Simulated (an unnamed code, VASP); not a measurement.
# Cross-check of Li2O between VASP and the unnamed code

One calculation is typed for both programs; each brings its own data sets and cutoff. How far apart do they land? The cell is taken from a series of VASP runs on this material, whose earlier steps may have relaxed, scaled or displaced it; both programs get it as it stands.

Program: the unnamed code. Level of theory: plane waves, with VASP 6.6.1 beside it; relaxation of cell and atoms at LDA. Results are calculated unless marked as measured.

### Step 1. Starting point

Symmetry: Fm-3m, No. 225, cubic system. The conventional cell has a = 4.485 Å, b = 4.485 Å, c = 4.485 Å, α = 90.00°, β = 90.00°, γ = 90.00°. Nearest to O lie 8 Li at 1.94 Å. Li has 4 O at 1.94 Å nearest. Farther neighbours and most contacts between anions are not listed.

As a file:

```cif
data_structure
_symmetry_space_group_name_H-M 'P 1'
_symmetry_Int_Tables_number 1
_cell_length_a 3.1713
_cell_length_b 3.1713
_cell_length_c 3.1713
_cell_angle_alpha 60.000
_cell_angle_beta 60.000
_cell_angle_gamma 60.000
_cell_volume 22.55
loop_
_atom_site_label
_atom_site_type_symbol
_atom_site_fract_x
_atom_site_fract_y
_atom_site_fract_z
_atom_site_occupancy
O1 O 0.00000 0.00000 0.00000 1
Li2 Li 0.75000 0.75000 0.75000 1
Li3 Li 0.25000 0.25000 0.25000 1
```

### Step 2. The unnamed code: relaxation of cell and atoms, LDA

The unnamed code runs on its default PAW (the set named soft_2) files.

The relaxed volume is the usual yardstick between codes: its relative difference is about their pressure difference at one cell divided by the bulk modulus.

Contents of input.yaml:

```yaml
crystal:
  lattice:
    - [0.0, 2.2424148269, 2.2424148269]
    - [2.2424148269, 0.0, 2.2424148269]
    - [2.2424148269, 2.2424148269, 0.0]
  atoms:
    - { symbol: O, position: [0.0, 0.0, 0.0] }
    - { symbol: Li, position: [0.75, 0.75, 0.75] }
    - { symbol: Li, position: [0.25, 0.25, 0.25] }
hamiltonian:
  xc: lda
  pseudopotentials: { kind: paw }
kpoints:
  mp_grid: { grid: [8, 8, 8] }
scf:
  occupations: { method: gaussian, width: 0.03 }
relax:
  f_tol: 0.01
  max_steps: 60
  cell: { stress_tol: 0.05 }
output:
  forces: true
  stress: true
  write_density: true
  write_potential: true
  elf: true
  volumetric_format: npy
```

The run is started by

```console
dft run input.yaml --threads 4 --pin off --max-ram 9216MiB --backend cpu --events-out ev --progress --plain --runs-dir out
```

Numbers of over 12 decimals in the logs are rounded to 6 here.

The log of the run:

```text
Engine: dft, aarch64-unknown-linux-gnu
Pseudopotentials: kind: paw
Pseudopotential: O, paw, valence charge 6, recommended cutoff 420 eV (normal), O.paw
Pseudopotential: Li, paw, valence charge 3, recommended cutoff 420 eV (normal), Li.paw
Functional definition: SPW92
  exchange = slater_x
  correlation = pw_c
Crystal: 3 atoms, lattice volume = 22.552 Å³
Basis set: ecut = 420 eV, 459 PW (Γ)
Bands: 10, of which v1, the nominal top of the filled ones, is band 6 counted from 1 (5 counted from 0)
Symmetry: 48 space group operations
Space group: Fm-3m (ITA 225), of the structure as read, at distance tolerance 2.8e-5 Å
k-points: 29 of 512
Non-local potential: O, projectors of the file, l = 0: 2, l = 1: 2, l = 2: 1
Non-local potential: Li, projectors of the file, l = 0: 3, l = 1: 2, l = 2: 1
PAW form: soft (Blöchl's): semilocal exchange-correlation on the pseudo side does not see the compensation charge
PAW frozen core: O, regenerated for the run's functional, and the local potential with it (the file was generated under x = pbe(κ = 0.804, μ = 0.219515), c = pbe(β = 0.066725))
PAW one-centre angular grid: O, 110 points (default); XC on 64 Gauss nodes
PAW one-centre angular grid: Li, 110 points (default); XC on 64 Gauss nodes
Initial density: superposition of atomic densities (neutral atoms: chi_scale 0, normalization atom), corrected by the library's trained network
Initial wavefunctions: pseudopotential atomic-orbital guess
Functional: x = slater, c = lda
SCF iter   1: F=—  HF=-961.945552 eV  |F-HF|=—  |Δ(HF+E_count)|=         —  Δρ=1.68e-2  dr2=5.46e-2  ethr=1.77e-3  ⟨swp⟩=4.4  Hψ=1636  notcnv=0
preconditioner: auto → none  [insulator: Δε(μ)=4.725 eV  Ē_g=16.292 eV  σ=0.030 eV  W_gap=1.00  n_scr=8 (ndim 8)  ℏωp=22.1 eV  f_vac=0.000  D(μ)=0.00/eV (n_scr^D=0)  ε∞_Penn≈2.8]
SCF iter   2: F=—  HF=-961.923857 eV  |F-HF|=—  |Δ(HF+E_count)|=   2.17e-2  Δρ=5.49e-3  dr2=6.14e-3  ethr=4.55e-4  ⟨swp⟩=2.0  Hψ=618  notcnv=0
SCF iter   3: F=—  HF=-961.920669 eV  |F-HF|=—  |Δ(HF+E_count)|=   3.19e-3  Δρ=6.66e-4  dr2=5.16e-5  ethr=5.12e-5  ⟨swp⟩=2.2  Hψ=563  notcnv=0
SCF iter   4: F=—  HF=-961.920649 eV  |F-HF|=—  |Δ(HF+E_count)|=   2.01e-5  Δρ=5.33e-5  dr2=5.96e-7  ethr=4.30e-7  ⟨swp⟩=1.8  Hψ=359  notcnv=0
iter 5 did not close the SCF: its close was put off for the readings that it lacked (scf_convergence_deferred on its scf_iter line)
SCF iter   5: F=-961.920649 eV  HF=-961.920649 eV  |F-HF|=5.25e-9  |Δ(HF+E_count)|=   2.22e-8  Δρ=9.37e-6  dr2=1.03e-8  ethr=4.97e-9  ⟨swp⟩=2.2  Hψ=387  notcnv=0
SCF iter   6: F=-961.920649 eV  HF=-961.920649 eV  |F-HF|=4.80e-11  |Δ(HF+E_count)|=  1.37e-10  Δρ=8.13e-7  dr2=9.24e-11  ethr=8.62e-11  ⟨swp⟩=3.9  Hψ=1244  notcnv=0
SCF 1 converged in 6 iterations: F = -961.920649 eV  dr2 = 9.24e-11
  greatest PAW one-centre occupation: 1.001 electrons in one spin orbital (limit 2), on the Li atom at site 2 (counted from 0), in its partial waves of l = 0
relax step   1: F+E_penalty+E_count = -961.92064903 eV  Δ(F+E_penalty+E_count) = +0.000e0 eV  max|allowed force component| = 2.467e-17 eV/Å  Δτ_max = 0.0000 Å  P = +0.563 GPa  Ω = 22.552 Å³  (6 SCF iters, dr2 threshold 1.00e-7 eV, accepted)
[...]
relax step   2: F+E_penalty+E_count = -961.92057729 eV  Δ(F+E_penalty+E_count) = +7.174e-5 eV  max|allowed force component| = 1.727e-16 eV/Å  Δτ_max = 0.0000 Å  P = +0.387 GPa  Ω = 22.590 Å³  energy of the carried Pulay correction = -1.862e-4 eV  (7 SCF iters, dr2 threshold 3.00e-7 eV, accepted)
[...]
relax step   3: F+E_penalty+E_count = -961.92027104 eV  Δ(F+E_penalty+E_count) = +3.062e-4 eV  max|allowed force component| = 1.820e-16 eV/Å  Δτ_max = 0.0000 Å  P = +0.003 GPa  Ω = 22.675 Å³  energy of the carried Pulay correction = -5.957e-4 eV  (6 SCF iters, dr2 threshold 3.00e-7 eV, accepted)
[...]
relax step   4: F+E_penalty+E_count = -961.92094512 eV  Δ(F+E_penalty+E_count) = -6.741e-4 eV  max|allowed force component| = 2.375e-16 eV/Å  Δτ_max = 0.0000 Å  P = +0.044 GPa  Ω = 22.675 Å³  stress off target by 4.44e-2 GPa  SCF on the basis re-selected at this cell (its energy is not comparable with the rows above)  (8 SCF iters)
basis re-selected at this cell: Δ(F+E_penalty+E_count) = -6.741e-4 eV, ΔP = +0.042 GPa vs the last step (what re-selecting the basis moved, of the pressure what is left beyond the Pulay correction that the steps carried, after the strain that the cell walked since its last selection, with what the two solves' SCF thresholds leave and, on support functions, any second-order correction that the steps lacked; it is no m [...]
SCF converged after 8 iterations
Free energy (F): -961.920945 eV
Harris-Foulkes:  -961.920945 eV  (|F-HF|=1.14e-13)
Internal energy: -961.920945 eV  (E = F + TS)
E sigma→0 (E₀):  -961.920945 eV
Fermi energy:    5.628133 eV
--- Per-component energies (eV) ---
  E_band       = -166.187816
  E_kinetic    = 223.168952
  E_local      = -546.863340  (includes V_loc(G=0)·N_el)
  E_nonlocal   = -15.468912
  E_hartree    = 178.688597
  E_xc         = -96.300893
  E_vxc        = -124.291916  (∫ρ·V_xc dr)
  E_paw        = -184.550345  (= ΣΔE_a)
  E_vpaw       = -60.112347  (= ΣTr[D̂ρ^β])
  E_aug_tail   = 0.002552  (compensation charges beyond the density's cutoff)
  E_ewald      = -520.694479
  E_core_change = 0.096921  (= ΣΔE_core)
  E_smearing   = -0.000000  (= −TS)
  E_closure    = -0.000000  (closes the sum)
  Σ components = -961.920945   (vs F -961.920945, Δ=0.00e0)
--- Forces (eV/Å), atoms counted from 1 ---
  atom   1  O     -0.00000000     0.00000000     0.00000000
  atom   2  Li     0.00000000    -0.00000000    -0.00000000
  atom   3  Li     0.00000000     0.00000000     0.00000000
  max |Σ_I F_I| component: 3.70e-17 eV/Å
--- Stress (GPa, compression-positive) ---
        0.044391      -0.000000      -0.000000
       -0.000000       0.044391       0.000000
       -0.000000       0.000000       0.044391
  P = ⅓ Tr σ = 0.0444 GPa (0.444 kbar)
--- Band table (eV; the first three rows and the last of 29) ---
  k-point 0: bands = ["-38.5709", "-38.0924", "-12.0885", "3.1483", "3.1483", "3.1483", "9.0307", "15.2160", "15.2160", "15.2160"]
  k-point 1: bands = ["-38.5494", "-38.1076", "-12.0605", "2.6015", "3.0657", "3.0657", "9.4216", "15.3154", "15.4557", "15.4557"]
  k-point 2: bands = ["-38.4898", "-38.1522", "-11.9884", "1.4726", "2.8777", "2.8777", "10.3824", "15.2739", "15.7497", "15.7497"]
  k-point 28: bands = ["-38.3019", "-38.3019", "-11.8244", "1.0608", "1.5430", "1.5430", "10.4875", "13.9652", "18.0144", "18.0144"]
--- Relaxed structure (3 steps of the walk, 3 accepted, 1 SCFs on fresh bases) ---
  F+E_penalty+E_count = -961.92094512 eV   max|allowed force component| = 2.375e-16 eV/Å   (the final SCF, on the basis selected at the relaxed cell)
  cell:  # Å, volume = 22.6754 Å³
    - [0, 2.246509, 2.246509]
    - [2.246509, 0, 2.246509]
    - [2.246509, 2.246509, 0]
  atoms:
    - { symbol: O, position: [0, 0, 0] }
    - { symbol: Li, position: [0.75, 0.75, 0.75] }
    - { symbol: Li, position: [0.25, 0.25, 0.25] }
```

Wall time 1.2 s (4 threads of Arm Neoverse V1, shared host); peak memory 0.28 GiB; 2.9 s of CPU time.

### Step 3. VASP: relaxation of cell and atoms, LDA

The same cell, functional (in two slightly different forms), mesh and smearing now go to VASP, with its own data sets and cutoff.

Lines of VASP's logs that name or quote its potential files are left out.

Contents of INCAR:

```
SYSTEM = Li2O
PREC = Accurate
ENCUT = 700
EDIFF = 1E-07
NELM = 100
ISMEAR = 0
SIGMA = 0.03
LREAL = .FALSE.
ALGO = Normal
GGA = CA
NBANDS = 12
LORBIT = 11
LWAVE = .FALSE.
LCHARG = .FALSE.
KPAR = 4
IBRION = 2
NSW = 50
ISIF = 3
EDIFFG = -0.002
```

Contents of POSCAR:

```
Li2O
1.0
    0.0000000000      2.2424148269      2.2424148269
    2.2424148269      0.0000000000      2.2424148269
    2.2424148269      2.2424148269      0.0000000000
O Li
1 2
Direct
    0.0000000000      0.0000000000      0.0000000000
    0.7500000000      0.7500000000      0.7500000000
    0.2500000000      0.2500000000      0.2500000000
```

Contents of KPOINTS:

```
Automatic mesh
0
Gamma
8 8 8
0 0 0
```

The projector-augmented-wave data sets are O and Li_sv (LDA family, release 64).

The run is started by

```console
mpirun -np 4 vasp_std
```

The log of the run:

```text
[banner, memory and clock lines left out]
running    4 mpi-ranks, on    1 nodes
 distrk:  each k-point on    1 cores,    4 groups
 distr:  one band on    1 cores,    1 groups

 POSCAR found type information on POSCAR O Li
 POSCAR found :  2 types and       3 ions
 LDA part: xc-table for (Slater(with rela. corr.)+CA(PZ))
 , standard interpolation
 POSCAR, INCAR and KPOINTS ok, starting setup
 FFT: planning ... GRIDC
 FFT: planning ... GRID_SOFT
 FFT: planning ... GRID
 WAVECAR not read
 entering main loop
       N       E                     dE             d eps       ncg     rms          rms(c)
DAV:   1     0.560179761097E+02    0.56018E+02   -0.70901E+03   696   0.131E+03
DAV:   2    -0.116655378566E+02   -0.67684E+02   -0.64521E+02   828   0.276E+02
DAV:   3    -0.174714714993E+02   -0.58059E+01   -0.57591E+01  1296   0.604E+01
DAV:   4    -0.175095899371E+02   -0.38118E-01   -0.38111E-01   844   0.663E+00
DAV:   5    -0.175098117164E+02   -0.22178E-03   -0.22178E-03   952   0.418E-01    0.729E+00
DAV:   6    -0.158349229206E+02    0.16749E+01   -0.81056E+00   716   0.162E+01    0.275E+00
DAV:   7    -0.157828629987E+02    0.52060E-01   -0.19085E-01   816   0.330E+00    0.144E+00
DAV:   8    -0.157593269920E+02    0.23536E-01   -0.65697E-02   888   0.242E+00    0.362E-01
DAV:   9    -0.157579769887E+02    0.13500E-02   -0.55711E-03   804   0.674E-01    0.101E-01
DAV:  10    -0.157580753792E+02   -0.98390E-04   -0.27908E-04   808   0.154E-01    0.370E-02
DAV:  11    -0.157580581454E+02    0.17234E-04   -0.26856E-05   796   0.618E-02    0.808E-03
DAV:  12    -0.157580579142E+02    0.23113E-06   -0.31318E-06   944   0.196E-02    0.365E-03
DAV:  13    -0.157580578115E+02    0.10276E-06   -0.11920E-06   804   0.982E-03    0.943E-04
DAV:  14    -0.157580578089E+02    0.25959E-08   -0.15328E-08   408   0.135E-03
   1 F= -.15758058E+02 E0= -.15758058E+02  d E =-.157581E+02
 curvature:   0.00 expect dE= 0.000E+00 dE for cont linesearch  0.000E+00
 trial: gam= 0.00000 g(F)=  0.187E-49 g(S)=  0.528E-06 ort = 0.000E+00 (trialstep = 0.100E+01)
 search vector abs. value=  0.528E-06
 reached required accuracy - stopping structural energy minimisation
```

Parts of OUTCAR (step 3):

```text
ion  position               nearest neighbor table
   1  0.000  0.000  0.000-   2 1.94   2 1.94   2 1.94   2 1.94   3 1.94   3 1.94   3 1.94   3 1.94

  LATTYP: Found a face centered cubic cell.
 ALAT       =     4.4848296538

 Subroutine GETGRP returns: Found 48 space group operations
 (whereof 48 operations were pure point group operations)

The static configuration has the point symmetry O_h .

 Found     29 irreducible k-points:

   k-points           NKPTS =     29   k-points in BZ     NKDIM =     29   number of bands    NBANDS=     12

   dimension x,y,z NGX =    28 NGY =   28 NGZ =   28
   dimension x,y,z NGXF=    56 NGYF=   56 NGZF=   56

   ENCUT  =  700.0 eV  51.45 Ry    7.17 a.u.   6.84  6.84  6.84*2*pi/ulx,y,z

   NELECT =      12.0000    total number of electrons

 k-points in reciprocal lattice and weights: Automatic mesh
   0.00000000  0.00000000  0.00000000       0.002
   0.12500000  0.00000000  0.00000000       0.016
   0.25000000  0.00000000  0.00000000       0.016
   0.37500000  0.00000000  0.00000000       0.016
   0.50000000  0.00000000  0.00000000       0.008
   0.12500000  0.12500000  0.00000000       0.012
   0.25000000  0.12500000  0.00000000       0.047
   0.37500000  0.12500000  0.00000000       0.047
   0.50000000  0.12500000  0.00000000       0.047
[...]
-0.37500000  0.50000000  0.12500000       0.023
  -0.25000000  0.50000000  0.25000000       0.012

 average (electrostatic) potential at core
       1 -71.5833       2 -62.6030       3 -62.6030

 E-fermi :   1.8326

 k-point     1 :       0.0000    0.0000    0.0000
  band No.  band energies     occupation
    ...
      2     -39.6148      2.00000
      3     -13.5967      2.00000
      4       1.6462      2.00000
      5       1.6462      2.00000
      6       1.6462      2.00000
      7       7.5811      0.00000
      8      13.7270      0.00000
      9      13.7270      0.00000
     10      13.7270      0.00000
     11      21.3065      0.00000
    ...

 k-point     2 :       0.1250    0.0000    0.0000
  band No.  band energies     occupation
    ...
      2     -39.6301      2.00000
      3     -13.5677      2.00000
      4       1.0963      2.00000
      5       1.5623      2.00000
      6       1.5623      2.00000
      7       7.9697      0.00000
      8      13.8337      0.00000
      9      13.9691      0.00000
     10      13.9691      0.00000
     11      19.8527      0.00000
    ...

 k-point     3 :       0.2500    0.0000    0.0000
  band No.  band energies     occupation
    ...
      2     -39.6754      2.00000
      3     -13.4928      2.00000
      4      -0.0402      2.00000
      5       1.3730      2.00000
      6       1.3730      2.00000
      7       8.9271      0.00000
      8      13.8077      0.00000
      9      14.2652      0.00000
     10      14.2652      0.00000
     11      18.9576      0.00000
    ...

  Total        0.0033079      0.0033079      0.0033079      0.0000000      0.0000000      0.0000000
  in kB        0.2350123      0.2350123      0.2350123      0.0000000      0.0000000      0.0000000
  external PRESSURE =       0.2350123 kB  Pullay stress =       0.0000000 kB

  energy-cutoff  :      700.00
  volume of cell :       22.55
      direct lattice vectors                 reciprocal lattice vectors
     0.000000000  2.242414827  2.242414827    -0.222973909  0.222973909  0.222973909
     2.242414827  0.000000000  2.242414827     0.222973909 -0.222973909  0.222973909
     2.242414827  2.242414827  0.000000000     0.222973909  0.222973909 -0.222973909

 POSITION                                       TOTAL-FORCE (eV/Angst)
 -----------------------------------------------------------------------------------
      0.00000      0.00000      0.00000        -0.000000     -0.000000     -0.000000
      3.36362      3.36362      3.36362         0.000000      0.000000      0.000000
      1.12121      1.12121      1.12121        -0.000000     -0.000000     -0.000000
 -----------------------------------------------------------------------------------
    total drift:                                0.000000      0.000000      0.000000

  FREE ENERGIE OF THE ION-ELECTRON SYSTEM (eV)
  ---------------------------------------------------
  free  energy   TOTEN  =       -15.7580578089 eV

  energy  without entropy=      -15.7580578089  energy(sigma->0) =      -15.75805781

 reached required accuracy - stopping structural energy minimisation

 total charge
# of ion       s       p       d       tot
------------------------------------------
    1        1.519   3.518   0.000   5.037
    2        2.043   0.124   0.000   2.166
    3        2.043   0.124   0.000   2.166
--------------------------------------------------
tot          5.604   3.765   0.000   9.370

[... 3 further parts left out ...]
```

### Step 4. Differences

Known differences besides the potentials themselves: the two LDA forms differ slightly; both relaxations stop at a tolerance, which leaves soft axes loose, and VASP keeps its plane-wave basis; the cutoff is 420 eV in the unnamed code and 700 eV in VASP; VASP's log shows a relativistic correction to its local exchange, the unnamed code's none; the unnamed code adds a Pulay correction to the stress that steers its cell, VASP none. Total energies have different zeros and are not compared.

The two programs side by side:

```tsv
quantity	unnamed code	VASP	difference
volume (Å³)	22.68	22.55	+0.55 %
edge a after relaxation, in the typed setting (Å)	3.177	3.171	+0.18 %
```

The walks stopped with 0.04 GPa left in the unnamed code and 0.02 GPa in VASP; each walk ends within a tolerance, so the volume difference is uncertain by about these residues over the bulk modulus, most in soft cells.

### Step 5. What came out

* difference in volume (relaxation of cell and atoms, LDA): 0.55 %

The difference in volume is 0.55 % (relaxation of cell and atoms, LDA), within the 1.2 % picked in this series as the mark of a large difference, as far as the stopping tolerances let one tell. Such differences can come from data sets, numerical settings and the points named under the comparisons, not from the functional's error against experiment.

[Lines on the potential files, build, host, timing and source positions are cut from VASP's logs without a mark.]

[Logs are printed without paths, hosts, clocks, repeated set-up lines and the standing remarks that a program may print on its own settings, such as how far it seeks lower states.]

[Hosts, paths, dates, database ids (printed as entryN), source tags and the programs' standing remarks are cut or masked in the printed files.]
